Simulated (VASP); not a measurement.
# Cr2O3 (Eskolaite) with AM05 + U: from relaxation to properties, part 4 of 10

What structure and properties does AM05 + U give Cr2O3 (Eskolaite), and how near are they to the measured ones? The start is a cell from a database of measured crystal structures.

VASP 6.6.1; AM05, DFT+U (Cr d 5 eV), spin-polarised from a ferromagnetic start; plane waves and PAW (Cr_pv, O).

Still holding for the runs below: The magnetic state follows from one typed start and may not be the lowest. Experiment finds antiferromagnetic order in this phase (below 307 K, arxiv:2307.11956), so this ferromagnetic run describes another state.

So far, gap on the k-mesh (eV): step 3 (full relaxation (AM05 + U)) 2.77. The relaxed cell has a = 5.051, c = 13.663 Å (conventional setting).

### 5. Density, ELF and potential (AM05 + U)

A single point on the relaxed cell gives a clean self-consistent state, with density, ELF and potential written out.

Contents of INCAR:

```
SYSTEM = Cr2O3
PREC = Accurate
ENCUT = 520
EDIFF = 1E-06
NELM = 100
ISMEAR = 0
SIGMA = 0.05
LREAL = .FALSE.
ALGO = Normal
GGA = AM
NBANDS = 64
ISPIN = 2
MAGMOM = 3 3 3 3 0 0 0 0 0 0
LDAU = .TRUE.
LDAUTYPE = 2
LDAUL = 2 -1
LDAUU = 5 0
LDAUJ = 0 0
LDAUPRINT = 1
LASPH = .TRUE.
LMAXMIX = 4
LORBIT = 11
LWAVE = .FALSE.
LCHARG = .TRUE.
ISIF = 2
LELF = .TRUE.
LVHAR = .TRUE.
```

Contents of POSCAR:

```
Cr2O3
1.0
    2.5256403865      1.4581791570      4.5542155452
   -2.5256403865      1.4581791570      4.5542155452
    0.0000000000     -2.9163583140      4.5542155452
Cr O
4 6
Direct
    0.3496014528      0.3496014528      0.3496014528
    0.1503985472      0.1503985472      0.1503985472
    0.6503985472      0.6503985472      0.6503985472
    0.8496014528      0.8496014528      0.8496014528
    0.5506155540      0.9493844460      0.2500000000
    0.2500000000      0.5506155540      0.9493844460
    0.9493844460      0.2500000000      0.5506155540
    0.4493844460      0.0506155540      0.7500000000
    0.7500000000      0.4493844460      0.0506155540
    0.0506155540      0.7500000000      0.4493844460
```

Contents of KPOINTS:

```
Automatic mesh
0
Gamma
7 7 7
0 0 0
```

PAW data sets: Cr_pv and O (PBE family, release 64).

On the command line:

```console
$ mpirun -np 8 vasp_std
```

Log:

```text
[banner, memory and clock lines left out]
running    8 mpi-ranks, on    1 nodes
 distrk:  each k-point on    8 cores,    1 groups
 distr:  one band on    1 cores,    8 groups

 POSCAR found type information on POSCAR CrO
 POSCAR found :  2 types and      10 ions
 [... a notice as in an earlier step ...]

 [... a notice as in an earlier step ...]

 LDA part: xc-table for (Slater+PW92), standard interpolation
 POSCAR, INCAR and KPOINTS ok, starting setup
 FFT: planning ... GRIDC
 FFT: planning ... GRID_SOFT
 FFT: planning ... GRID
 WAVECAR not read
 entering main loop
       N       E                     dE             d eps       ncg     rms          rms(c)
DAV:   1     0.115993584669E+04    0.11599E+04   -0.44235E+04 11520   0.150E+03
DAV:   2     0.305068660997E+02   -0.11294E+04   -0.10388E+04 11424   0.477E+02
DAV:   3    -0.838576888719E+02   -0.11436E+03   -0.11028E+03 12392   0.162E+02
DAV:   4    -0.868438179511E+02   -0.29861E+01   -0.29682E+01 12640   0.270E+01
DAV:   5    -0.869133686803E+02   -0.69551E-01   -0.69456E-01 15968   0.348E+00    0.404E+01
DAV:   6    -0.759864772888E+02    0.10927E+02   -0.89050E+01 14064   0.625E+01    0.242E+01
DAV:   7    -0.774116955054E+02   -0.14252E+01   -0.16154E+01 13232   0.317E+01    0.159E+01
DAV:   8    -0.777591807416E+02   -0.34749E+00   -0.20108E+00 12496   0.604E+00    0.105E+01
DAV:   9    -0.778291147997E+02   -0.69934E-01   -0.40291E-01 13000   0.588E+00    0.259E+00
DAV:  10    -0.778338499072E+02   -0.47351E-02   -0.15923E-01 12072   0.299E+00    0.595E-01
DAV:  11    -0.778336226734E+02    0.22723E-03   -0.51048E-03 13072   0.459E-01    0.272E-01
DAV:  12    -0.778342872027E+02   -0.66453E-03   -0.56484E-04 12424   0.121E-01    0.155E-01
DAV:  13    -0.778345786603E+02   -0.29146E-03   -0.28420E-04 12008   0.100E-01    0.544E-02
DAV:  14    -0.778346040325E+02   -0.25372E-04   -0.59558E-05 12144   0.455E-02    0.168E-02
DAV:  15    -0.778346059183E+02   -0.18858E-05   -0.61244E-06 10880   0.143E-02    0.503E-03
DAV:  16    -0.778346071508E+02   -0.12326E-05   -0.11823E-06  9136   0.568E-03    0.381E-03
DAV:  17    -0.778346072899E+02   -0.13911E-06   -0.30030E-07  7800   0.324E-03
   1 F= -.77834607E+02 E0= -.77834607E+02  d E =-.978421E-26  mag=    12.0000
```

Wall time 80 s (8 MPI ranks of Intel Xeon Platinum 8375C at 2.90GHz (Ice Lake), shared host); peak memory 1.5 GiB; 10 min of CPU time.

From OUTCAR (step 5):

```text
 Found     44 irreducible k-points:

   NELECT =      84.0000    total number of electrons

atom =   1  type =  1  l = 2

 onsite density matrix

spin component  1

  0.7403 -0.2896  0.0000  0.0667  0.0000
 -0.2896  0.5305 -0.0000  0.0000  0.0667
  0.0000 -0.0000  0.9584 -0.0000 -0.0000
  0.0667  0.0000 -0.0000  0.5305  0.2896
  0.0000  0.0667 -0.0000  0.2896  0.7403

spin component  2

  0.0920  0.0672 -0.0000 -0.0125 -0.0000
  0.0672  0.1335  0.0000 -0.0000 -0.0125
 -0.0000  0.0000  0.0492  0.0000 -0.0000
 -0.0125 -0.0000  0.0000  0.1335 -0.0672
 -0.0000 -0.0125 -0.0000 -0.0672  0.0920

 occupancies and eigenvectors

  o =  0.0413  v =  0.0000  0.0000  0.0000  0.0000  0.0000  0.7898 -0.5955 -0.0000  0.0000 -0.1470      0.0000  0.0000  0.0000  0.0000  0.0000  0.0000  0.0000  0.0000  0.0000  0.0000
  o =  0.0413  v =  0.0000  0.0000  0.0000  0.0000  0.0000 -0.1470 -0.0000 -0.0000 -0.5955 -0.7898      0.0000  0.0000  0.0000  0.0000  0.0000  0.0000  0.0000  0.0000  0.0000  0.0000
  o =  0.0492  v =  0.0000  0.0000  0.0000  0.0000  0.0000  0.0000  0.0000 -1.0000  0.0000  0.0000      0.0000  0.0000  0.0000  0.0000  0.0000  0.0000  0.0000  0.0000  0.0000  0.0000
  o =  0.1842  v =  0.0000  0.0000  0.0000  0.0000  0.0000 -0.5855 -0.8033 -0.0000  0.0000  0.1090      0.0000  0.0000  0.0000  0.0000  0.0000  0.0000  0.0000  0.0000  0.0000  0.0000
  o =  0.1842  v =  0.0000  0.0000  0.0000  0.0000  0.0000  0.1090 -0.0000 -0.0000 -0.8033  0.5855      0.0000  0.0000  0.0000  0.0000  0.0000  0.0000  0.0000  0.0000  0.0000  0.0000
  o =  0.3203  v =  0.5628  0.8164 -0.0000  0.0000 -0.1296  0.0000  0.0000  0.0000  0.0000  0.0000      0.0000  0.0000  0.0000  0.0000  0.0000  0.0000  0.0000  0.0000  0.0000  0.0000
  o =  0.3203  v =  0.1296  0.0000  0.0000 -0.8164  0.5628  0.0000  0.0000  0.0000  0.0000  0.0000      0.0000  0.0000  0.0000  0.0000  0.0000  0.0000  0.0000  0.0000  0.0000  0.0000
  o =  0.9505  v =  0.7955 -0.5776 -0.0000  0.0000 -0.1832  0.0000  0.0000  0.0000  0.0000  0.0000      0.0000  0.0000  0.0000  0.0000  0.0000  0.0000  0.0000  0.0000  0.0000  0.0000
  o =  0.9505  v = -0.1832 -0.0000 -0.0000 -0.5776 -0.7955  0.0000  0.0000  0.0000  0.0000  0.0000      0.0000  0.0000  0.0000  0.0000  0.0000  0.0000  0.0000  0.0000  0.0000  0.0000
  o =  0.9584  v = -0.0000  0.0000 -1.0000  0.0000  0.0000  0.0000  0.0000  0.0000  0.0000  0.0000      0.0000  0.0000  0.0000  0.0000  0.0000  0.0000  0.0000  0.0000  0.0000  0.0000

atom =   2  type =  1  l = 2

 onsite density matrix

spin component  1

  0.7403  0.2896 -0.0000  0.0667 -0.0000
  0.2896  0.5305 -0.0000 -0.0000  0.0667
 -0.0000 -0.0000  0.9584  0.0000 -0.0000
  0.0667 -0.0000  0.0000  0.5305 -0.2896
 -0.0000  0.0667 -0.0000 -0.2896  0.7403

spin component  2

  0.0920 -0.0672  0.0000 -0.0125  0.0000
 -0.0672  0.1335  0.0000  0.0000 -0.0125
  0.0000  0.0000  0.0492 -0.0000 -0.0000
 -0.0125  0.0000 -0.0000  0.1335  0.0672
  0.0000 -0.0125 -0.0000  0.0672  0.0920

 occupancies and eigenvectors

  o =  0.0413  v =  0.0000  0.0000  0.0000  0.0000  0.0000  0.7898  0.5955  0.0000  0.0002  0.1468      0.0000  0.0000  0.0000  0.0000  0.0000  0.0000  0.0000  0.0000  0.0000  0.0000
  o =  0.0413  v =  0.0000  0.0000  0.0000  0.0000  0.0000 -0.1468  0.0002  0.0000 -0.5955  0.7898      0.0000  0.0000  0.0000  0.0000  0.0000  0.0000  0.0000  0.0000  0.0000  0.0000
  o =  0.0492  v =  0.0000  0.0000  0.0000  0.0000  0.0000 -0.0000  0.0000 -1.0000 -0.0000  0.0000      0.0000  0.0000  0.0000  0.0000  0.0000  0.0000  0.0000  0.0000  0.0000  0.0000
  o =  0.1842  v =  0.0000  0.0000  0.0000  0.0000  0.0000 -0.5855  0.8033  0.0000 -0.0000 -0.1090      0.0000  0.0000  0.0000  0.0000  0.0000  0.0000  0.0000  0.0000  0.0000  0.0000
  o =  0.1842  v =  0.0000  0.0000  0.0000  0.0000  0.0000  0.1090 -0.0000  0.0000 -0.8033 -0.5855      0.0000  0.0000  0.0000  0.0000  0.0000  0.0000  0.0000  0.0000  0.0000  0.0000
  o =  0.3203  v =  0.5628 -0.8164  0.0000  0.0000  0.1296  0.0000  0.0000  0.0000  0.0000  0.0000      0.0000  0.0000  0.0000  0.0000  0.0000  0.0000  0.0000  0.0000  0.0000  0.0000
  o =  0.3203  v =  0.1296 -0.0000 -0.0000 -0.8164 -0.5628  0.0000  0.0000  0.0000  0.0000  0.0000      0.0000  0.0000  0.0000  0.0000  0.0000  0.0000  0.0000  0.0000  0.0000  0.0000
  o =  0.9505  v =  0.7955  0.5776  0.0000 -0.0000  0.1832  0.0000  0.0000  0.0000  0.0000  0.0000      0.0000  0.0000  0.0000  0.0000  0.0000  0.0000  0.0000  0.0000  0.0000  0.0000
  o =  0.9505  v = -0.1832 -0.0000  0.0000 -0.5776  0.7955  0.0000  0.0000  0.0000  0.0000  0.0000      0.0000  0.0000  0.0000  0.0000  0.0000  0.0000  0.0000  0.0000  0.0000  0.0000
  o =  0.9584  v =  0.0000  0.0000 -1.0000 -0.0000  0.0000  0.0000  0.0000  0.0000  0.0000  0.0000      0.0000  0.0000  0.0000  0.0000  0.0000  0.0000  0.0000  0.0000  0.0000  0.0000

atom =   3  type =  1  l = 2

 onsite density matrix

spin component  1

spin component  2

 occupancies and eigenvectors

  o =  0.0413  v =  0.0000  0.0000  0.0000  0.0000  0.0000  0.7898 -0.5955 -0.0000  0.0001 -0.1469      0.0000  0.0000  0.0000  0.0000  0.0000  0.0000  0.0000  0.0000  0.0000  0.0000
  o =  0.0413  v =  0.0000  0.0000  0.0000  0.0000  0.0000 -0.1469 -0.0001 -0.0000 -0.5955 -0.7898      0.0000  0.0000  0.0000  0.0000  0.0000  0.0000  0.0000  0.0000  0.0000  0.0000
  o =  0.0492  v =  0.0000  0.0000  0.0000  0.0000  0.0000  0.0000  0.0000 -1.0000  0.0000  0.0000      0.0000  0.0000  0.0000  0.0000  0.0000  0.0000  0.0000  0.0000  0.0000  0.0000
  o =  0.1842  v =  0.0000  0.0000  0.0000  0.0000  0.0000 -0.5855 -0.8033 -0.0000  0.0000  0.1090      0.0000  0.0000  0.0000  0.0000  0.0000  0.0000  0.0000  0.0000  0.0000  0.0000
  o =  0.1842  v =  0.0000  0.0000  0.0000  0.0000  0.0000  0.1090 -0.0000 -0.0000 -0.8033  0.5855      0.0000  0.0000  0.0000  0.0000  0.0000  0.0000  0.0000  0.0000  0.0000  0.0000
  o =  0.3203  v =  0.5628  0.8164 -0.0000  0.0000 -0.1296  0.0000  0.0000  0.0000  0.0000  0.0000      0.0000  0.0000  0.0000  0.0000  0.0000  0.0000  0.0000  0.0000  0.0000  0.0000
  o =  0.3203  v =  0.1296  0.0000  0.0000 -0.8164  0.5628  0.0000  0.0000  0.0000  0.0000  0.0000      0.0000  0.0000  0.0000  0.0000  0.0000  0.0000  0.0000  0.0000  0.0000  0.0000
  o =  0.9505  v =  0.7955 -0.5776 -0.0000  0.0000 -0.1832  0.0000  0.0000  0.0000  0.0000  0.0000      0.0000  0.0000  0.0000  0.0000  0.0000  0.0000  0.0000  0.0000  0.0000  0.0000
  o =  0.9505  v = -0.1832 -0.0000 -0.0000 -0.5776 -0.7955  0.0000  0.0000  0.0000  0.0000  0.0000      0.0000  0.0000  0.0000  0.0000  0.0000  0.0000  0.0000  0.0000  0.0000  0.0000
  o =  0.9584  v = -0.0000  0.0000 -1.0000  0.0000  0.0000  0.0000  0.0000  0.0000  0.0000  0.0000      0.0000  0.0000  0.0000  0.0000  0.0000  0.0000  0.0000  0.0000  0.0000  0.0000

atom =   4  type =  1  l = 2

 onsite density matrix

spin component  1

spin component  2

 occupancies and eigenvectors

  o =  0.0413  v =  0.0000  0.0000  0.0000  0.0000  0.0000  0.7898  0.5955  0.0000  0.0000  0.1470      0.0000  0.0000  0.0000  0.0000  0.0000  0.0000  0.0000  0.0000  0.0000  0.0000
  o =  0.0413  v =  0.0000  0.0000  0.0000  0.0000  0.0000 -0.1470  0.0000  0.0000 -0.5955  0.7898      0.0000  0.0000  0.0000  0.0000  0.0000  0.0000  0.0000  0.0000  0.0000  0.0000
  o =  0.0492  v =  0.0000  0.0000  0.0000  0.0000  0.0000 -0.0000  0.0000 -1.0000 -0.0000  0.0000      0.0000  0.0000  0.0000  0.0000  0.0000  0.0000  0.0000  0.0000  0.0000  0.0000
  o =  0.1842  v =  0.0000  0.0000  0.0000  0.0000  0.0000 -0.5855  0.8033  0.0000  0.0000 -0.1090      0.0000  0.0000  0.0000  0.0000  0.0000  0.0000  0.0000  0.0000  0.0000  0.0000
  o =  0.1842  v =  0.0000  0.0000  0.0000  0.0000  0.0000  0.1090  0.0000  0.0000 -0.8033 -0.5855      0.0000  0.0000  0.0000  0.0000  0.0000  0.0000  0.0000  0.0000  0.0000  0.0000
  o =  0.3203  v =  0.5628 -0.8164  0.0000  0.0000  0.1296  0.0000  0.0000  0.0000  0.0000  0.0000      0.0000  0.0000  0.0000  0.0000  0.0000  0.0000  0.0000  0.0000  0.0000  0.0000
  o =  0.3203  v =  0.1296 -0.0000 -0.0000 -0.8164 -0.5628  0.0000  0.0000  0.0000  0.0000  0.0000      0.0000  0.0000  0.0000  0.0000  0.0000  0.0000  0.0000  0.0000  0.0000  0.0000
  o =  0.9505  v =  0.7955  0.5776  0.0000  0.0000  0.1832  0.0000  0.0000  0.0000  0.0000  0.0000      0.0000  0.0000  0.0000  0.0000  0.0000  0.0000  0.0000  0.0000  0.0000  0.0000
  o =  0.9505  v = -0.1832  0.0000  0.0000 -0.5776  0.7955  0.0000  0.0000  0.0000  0.0000  0.0000      0.0000  0.0000  0.0000  0.0000  0.0000  0.0000  0.0000  0.0000  0.0000  0.0000
  o =  0.9584  v =  0.0000  0.0000 -1.0000 -0.0000  0.0000  0.0000  0.0000  0.0000  0.0000  0.0000      0.0000  0.0000  0.0000  0.0000  0.0000  0.0000  0.0000  0.0000  0.0000  0.0000

 E-fermi :   5.5531

  Total        0.0884944      0.0884944      0.0356467      0.0000000      0.0000000      0.0000000
  in kB        1.4088974      1.4088974      0.5675218      0.0000000      0.0000000      0.0000000
  external PRESSURE =       1.1284389 kB  Pullay stress =       0.0000000 kB

 POSITION                                       TOTAL-FORCE (eV/Angst)
 -----------------------------------------------------------------------------------
      0.00000      0.00000      4.77648         0.000000     -0.000000     -0.007709
      0.00000      0.00000      2.05484         0.000000     -0.000000      0.007709
      0.00000      0.00000      8.88617         0.000000      0.000000      0.007709
      0.00000      0.00000     11.60780         0.000000     -0.000000     -0.007709
     -1.00715      1.45818      7.96988         0.002124     -0.000000      0.000000
     -0.75925     -1.60130      7.96988        -0.001062      0.001840     -0.000000
      1.76639      0.14313      7.96988        -0.001062     -0.001840     -0.000000
      1.00715     -1.45818      5.69277        -0.002124     -0.000000      0.000000
      0.75925      1.60130      5.69277         0.001062     -0.001840     -0.000000
     -1.76639     -0.14313      5.69277         0.001062      0.001840     -0.000000
 -----------------------------------------------------------------------------------
    total drift:                               -0.000000      0.000000      0.000000

  FREE ENERGIE OF THE ION-ELECTRON SYSTEM (eV)
  ---------------------------------------------------
  free  energy   TOTEN  =       -77.8346072899 eV

  energy  without entropy=      -77.8346072899  energy(sigma->0) =      -77.83460729

[... 24 parts as in an earlier step ...]
```

With spin, VASP writes an ELF for each channel.

This step gave:

```yaml
scf_cycles: 17
```

Valence electrons inside each PAW sphere by angular momentum. Sphere charges, by row:

```
atom  s (e)  p (e)  d (e)  tot (e)
 Cr1  0.292  6.344  3.971    10.61
 Cr2  0.292  6.344  3.971    10.61
 Cr3  0.292  6.344  3.971    10.61
 Cr4  0.292  6.344  3.971    10.61
  O5  1.551    3.5      0    5.051
  O6  1.551    3.5      0    5.051
  O7  1.551    3.5      0    5.051
  O8  1.551    3.5      0    5.051
  O9  1.551    3.5      0    5.051
 O10  1.551    3.5      0    5.051
```

Spin density in the ac plane of the conventional cell at fractional y = 0.000, with atoms of Cr and O within 0.2 Å of it.

Ten even steps from '0' (-0.1 e/Å³) to '9' (3.4 e/Å³), each cell a mean:
```
00000000000000
00000000000000
42000000000003
94100000000027
41000000000013
00000000000000
10000000000000
62000000000025
95100000000027
21000000000001
00000000000000
00000000000000
00000000000000
00000000000000
41000000000013
95100000000027
42000000000002
00000000000000
10000000000000
63100000000004
94100000000037
20000000000012
00000000000000
00000000000000
```
Columns run along a (5.1 Å), rows up along c (13.7 Å), edges of the conventional cell, whose origin can differ from the input's. Atoms in or near the plane, at fractional coordinates: Cr at (0.00, 0.85), Cr at (0.00, 0.65), Cr at (0.00, 0.15), Cr at (0.00, 0.35), O at (0.30, 0.75), O at (0.33, 0.42), O at (0.37, 0.08), O at (0.70, 0.25), O at (0.67, 0.58), O at (0.63, 0.92).

Electrostatic potential energy in the ac plane of the conventional cell at fractional y = 0.000, with atoms of Cr and O within 0.2 Å of it. With pseudopotentials it is smooth inside the atoms' cores, unlike the true potential.

Ten even steps from '_' (-54 eV) to '@' (5 eV), each cell a mean:
```
@@@@@@@@@@@@@@@@%%%%@@@@@@@@
%%%%@@@@@@@@@@%%::__==%%@@%%
::==##@@@@@@@@%%==::++%%++::
__..++%%@@@@@@@@@@@@@@##--__
::==##%%%%@@@@@@@@@@@@%%**--
%%%%##::__::%%@@@@@@@@@@@@%%
##%%%%==::==@@@@@@@@@@@@%%##
..::**%%@@@@@@@@@@@@@@%%==..
__..++%%@@@@@@@@%%%%%%##--__
==++%%@@@@@@@@%%::__--%%##==
@@@@@@@@@@@@@@%%==::++@@@@@@
@@@@@@@@@@@@@@@@@@@@@@@@@@@@
@@@@@@@@%%%%@@@@@@@@@@@@@@@@
%%@@@@**....++@@@@@@@@@@@@%%
::==####--::**@@@@@@@@%%++::
__..++%%@@@@@@@@@@@@@@##--__
::==##@@@@@@@@@@@@%%%%%%**--
%%%%@@@@@@@@@@@@**....++%%%%
##%%@@@@@@@@@@@@##::::**%%##
..--**@@@@@@@@@@@@@@@@%%==..
__..++%%%%%%@@@@@@@@@@##--__
==++%%**....++@@@@@@@@@@##==
@@@@@@%%--::**@@@@@@@@@@@@@@
@@@@@@@@@@@@@@@@@@@@@@@@@@@@
```
Columns run along a (5.1 Å; values clipped at the 3rd and 97th percentile), rows up along c (13.7 Å), edges of the conventional cell, whose origin can differ from the input's. Atoms in or near the plane, at fractional coordinates: Cr at (0.00, 0.85), Cr at (0.00, 0.65), Cr at (0.00, 0.15), Cr at (0.00, 0.35), O at (0.30, 0.75), O at (0.33, 0.42), O at (0.37, 0.08), O at (0.70, 0.25), O at (0.67, 0.58), O at (0.63, 0.92).

Valence density in the ac plane of the conventional cell at fractional y = 0.000, with atoms of Cr and O within 0.2 Å of it. It is the smooth field of the valence electrons, not physical close to the nuclei.

Ten even steps from '0' (0 e/Å³) to '9' (11 e/Å³), each cell a mean:
```
00000000000000
00000001352000
42000000232003
95000000000028
31000000000003
00135300000000
00024200000000
62000000000015
95000000000027
21000001352001
00000000232000
00000000000000
00000000000000
00014420000000
41013310000013
95100000000028
31000000000002
00000000155200
00000000133100
63000000000014
94000000000027
20014420000001
00013310000000
00000000000000
```
Columns run along a (5.1 Å), rows up along c (13.7 Å), edges of the conventional cell, whose origin can differ from the input's. Atoms in or near the plane, at fractional coordinates: Cr at (0.00, 0.85), Cr at (0.00, 0.65), Cr at (0.00, 0.15), Cr at (0.00, 0.35), O at (0.30, 0.75), O at (0.33, 0.42), O at (0.37, 0.08), O at (0.70, 0.25), O at (0.67, 0.58), O at (0.63, 0.92).

In this run the pressure is 0.11 GPa, small enough to go on.

(Part 4 of 10 ends here.)

[Lines on the potential files, build, host, timing and source positions are cut from VASP's logs without a mark.]

[Logs are printed without paths, hosts, clocks, repeated set-up lines and the standing remarks that a program may print on its own settings, such as how far it seeks lower states.]

[Hosts, paths, dates, database ids (printed as entryN), source tags and the programs' standing remarks are cut or masked in the printed files.]

[A measured line is paired with the nearest computed mode of its activity, which favours agreement.]

[In band tables of VASP the shares of atoms and orbitals are scaled to a sum of 1 inside the atoms' spheres.]
